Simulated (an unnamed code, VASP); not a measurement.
# Cross-check of CdTe between VASP and the unnamed code, part 2 of 2

One calculation is typed for both programs; each brings its own data sets. How far apart do they land? The cell is taken from a series of runs on this material, whose earlier steps may have relaxed, scaled, displaced or heated it; both programs get it as it stands.

VASP 6.6.1 and the unnamed code.

So far. Step 5 (VASP: single point, PBE, pair 2): The run ends at a pressure of 6.51 GPa.

## (7) Differences

What differs besides the data sets and the points named for the pairs above, as far as they apply: the data sets hold 36 valence electrons in the unnamed code (on its default PAW (the set named soft_2) files) and 18 in VASP. Total energies have different zeros and are not compared.

Both answers:

```csv
quantity,unnamed code,VASP,difference
gap on the k mesh (eV),0.999,0.999,0.000
```

A gap on the mesh is an upper bound, since the band edges may lie between its points.

## (8) VASP: single point, PBE, pair 3

With cell and atoms fixed, the geometry can't cause a difference; cores, projectors, grids and the points listed under the comparison can. The cell compared in this pair holds 64.53 Å³, against 63.21 Å³ for the pair before.

The input, INCAR:

```
SYSTEM = CdTe
PREC = Accurate
ENCUT = 400
EDIFF = 1E-06
NELM = 120
ISMEAR = 0
SIGMA = 0.01
LREAL = .FALSE.
ALGO = Normal
GGA = PE
NBANDS = 15
LORBIT = 11
LWAVE = .FALSE.
LCHARG = .FALSE.
ISIF = 2
LASPH = .TRUE.
GGA_COMPAT = .FALSE.
EFERMI = MIDGAP
KPAR = 2
```

The input, POSCAR:

```
CdTe
1.0
    0.0000000000      3.1834892848      3.1834892848
    3.1834892848      0.0000000000      3.1834892848
    3.1834892848      3.1834892848      0.0000000000
Te Cd
1 1
Direct
    0.7500000000      0.7500000000      0.7500000000
    0.0000000000      1.0000000000      0.0000000000
```

The input, KPOINTS:

```
Automatic mesh
0
Gamma
7 7 7
0 0 0
```

The projector-augmented-wave data sets are Te and Cd (PBE family, release 64).

Launch:

```
mpirun -np 2 vasp_std
```

Numbers of over 12 decimals in the logs are rounded to 6 here.

Output:

```text
[... set-up lines as in an earlier step ...]
 entering main loop
       N       E                     dE             d eps       ncg     rms          rms(c)
DAV:   1     0.879689704011E+02    0.87969E+02   -0.72136E+03   600   0.844E+02
DAV:   2    -0.181837390450E+01   -0.89787E+02   -0.86492E+02   705   0.229E+02
DAV:   3    -0.488266518067E+01   -0.30643E+01   -0.30608E+01   698   0.447E+01
DAV:   4    -0.491087148468E+01   -0.28206E-01   -0.28205E-01   928   0.373E+00
[...]
DAV:  11    -0.468201949042E+01   -0.36023E-04   -0.66587E-05   650   0.608E-02    0.304E-02
DAV:  12    -0.468201839491E+01    0.10955E-05   -0.30314E-06   726   0.179E-02    0.171E-02
DAV:  13    -0.468201863954E+01   -0.24462E-06   -0.49135E-06   614   0.130E-02
   1 F= -.46820186E+01 E0= -.46820186E+01  d E =0.000000E+00
```

OUTCAR, selected parts (step 8):

```text
  Total        2.1038288      2.1038288      2.1038288     -0.0000000      0.0000000     -0.0000000
  in kB       52.2373111     52.2373111     52.2373111     -0.0000000      0.0000000     -0.0000000
  external PRESSURE =      52.2373111 kB  Pullay stress =       0.0000000 kB

 POSITION                                       TOTAL-FORCE (eV/Angst)
 -----------------------------------------------------------------------------------
      4.77523      4.77523      4.77523        -0.000000     -0.000000     -0.000000
      0.00000      0.00000      0.00000         0.000000      0.000000      0.000000
 -----------------------------------------------------------------------------------
    total drift:                               -0.000000     -0.000000     -0.000000

  FREE ENERGIE OF THE ION-ELECTRON SYSTEM (eV)
  ---------------------------------------------------
  free  energy   TOTEN  =        -4.6820186395 eV

  energy  without entropy=       -4.6820186395  energy(sigma->0) =       -4.68201864

[... 1 part as in an earlier step ...]

[... 2 further parts left out ...]
[key lines of the parts left out:]
E-fermi :   3.3184
```

The run ends at a pressure of 5.22 GPa.

## (9) the unnamed code: single point, PBE, pair 3

The same cell, functional and mesh now go to the unnamed code, which takes its cutoff from its data sets.

The cell is taken from a series of runs on this material, whose earlier steps may have relaxed, scaled, displaced or heated it; both programs get it as it stands.

The input, input.yaml:

```yaml
crystal:
  lattice:
    - [0.0, 3.1834892848, 3.1834892848]
    - [3.1834892848, 0.0, 3.1834892848]
    - [3.1834892848, 3.1834892848, 0.0]
  atoms:
    - { symbol: Te, position: [0.75, 0.75, 0.75] }
    - { symbol: Cd, position: [0.0, 0.0, 0.0] }
kpoints:
  mp_grid: { grid: [7, 7, 7] }
scf:
  occupations: { method: fixed }
hamiltonian:
  xc: pbe
  pseudopotentials: { kind: paw }
output:
  optics:
    e_range: [0, 14]
    de: 0.05
    sigma: 0.1
    nscf_kmesh: { grid: [6, 6, 6] }
    bands: { spectra_wanted_up_to: 14 }
```

Launch:

```
dft run input.yaml --threads 4 --pin off --max-ram 8192MiB --backend cpu --events-out ev --progress --plain --runs-dir out
```

Output:

```text
[...]
Crystal: 2 atoms, lattice volume = 64.527 Å³
Basis set: ecut = 420 eV, 1243 PW (Γ)
Bands: 22, of which v1, the nominal top of the filled ones, is band 18 counted from 1 (17 counted from 0)
Symmetry: 24 space group operations
[...]
k-points: 20 of 343 (time reversal used)
[...]
Fermi energy:    8.240902 eV
[...]
--- Band table (eV; the first three rows and the last of 20) ---
  k-point 0: bands = [... 14 lower, 0.0678, 8.2409, 8.2409, 8.2409, 9.1758, 12.8198, 12.8198, 12.8198]
  k-point 1: bands = [... 14 lower, 0.0664, 6.7491, 8.0461, 8.0461, 10.1317, 12.8866, 13.1052, 13.1052]
  k-point 2: bands = [... 14 lower, 0.0683, 4.9558, 7.6745, 7.6745, 10.2940, 13.4519, 13.4519, 14.1064]
  k-point 19: bands = [... 14 lower, 0.6939, 3.8106, 5.4908, 6.2396, 11.9785, 13.1292, 14.2274, 15.0025]
[key lines of the parts left out:]
SCF converged after 8 iterations
Free energy (F): -15235.217745 eV
```

The job ended after 6.3 s (4 threads of Arm Neoverse V2, shared host; peak memory 0.62 GiB).

## (10) Comparison

What differs besides the data sets and the points named for the pairs above, as far as they apply: the data sets hold 36 valence electrons in the unnamed code (on its default PAW (the set named soft_2) files) and 18 in VASP. Total energies have different zeros and are not compared.

The two programs side by side:

```csv
quantity,unnamed code,VASP,difference
gap on the k mesh (eV),0.935,0.934,+0.001
```

A gap on the mesh is an upper bound, since the band edges may lie between its points.

## (11) Results

- difference in gap on the k mesh (single point, PBE, pair 1): -0.0015 eV
- difference in gap on the k mesh (single point, PBE, pair 2): -6.0e-5 eV
- difference in gap on the k mesh (single point, PBE, pair 3): 0.0010 eV

What this shows: The difference in gap on the k mesh is -0.0015 eV (single point, PBE, pair 1), within the 0.08 eV picked in this series as the mark of a large difference. The data sets hold unlike numbers of valence electrons (36 in the unnamed code and 18 in VASP), so part of the differences may come from the potentials. 5 further pairs of this series are not shown here. Such differences can come from data sets, numerical settings and the points named under the comparisons, not from the functional's error against experiment.

[Lines on the potential files, build, host, timing and source positions are cut from VASP's logs without a mark.]

[Logs are printed without paths, hosts, clocks, repeated set-up lines and the standing remarks that a program may print on its own settings, such as how far it seeks lower states.]

[Hosts, paths, dates, database ids (printed as entryN), source tags and the programs' standing remarks are cut or masked in the printed files.]

[VASP runs that did not converge can be left out without a line of their own.]
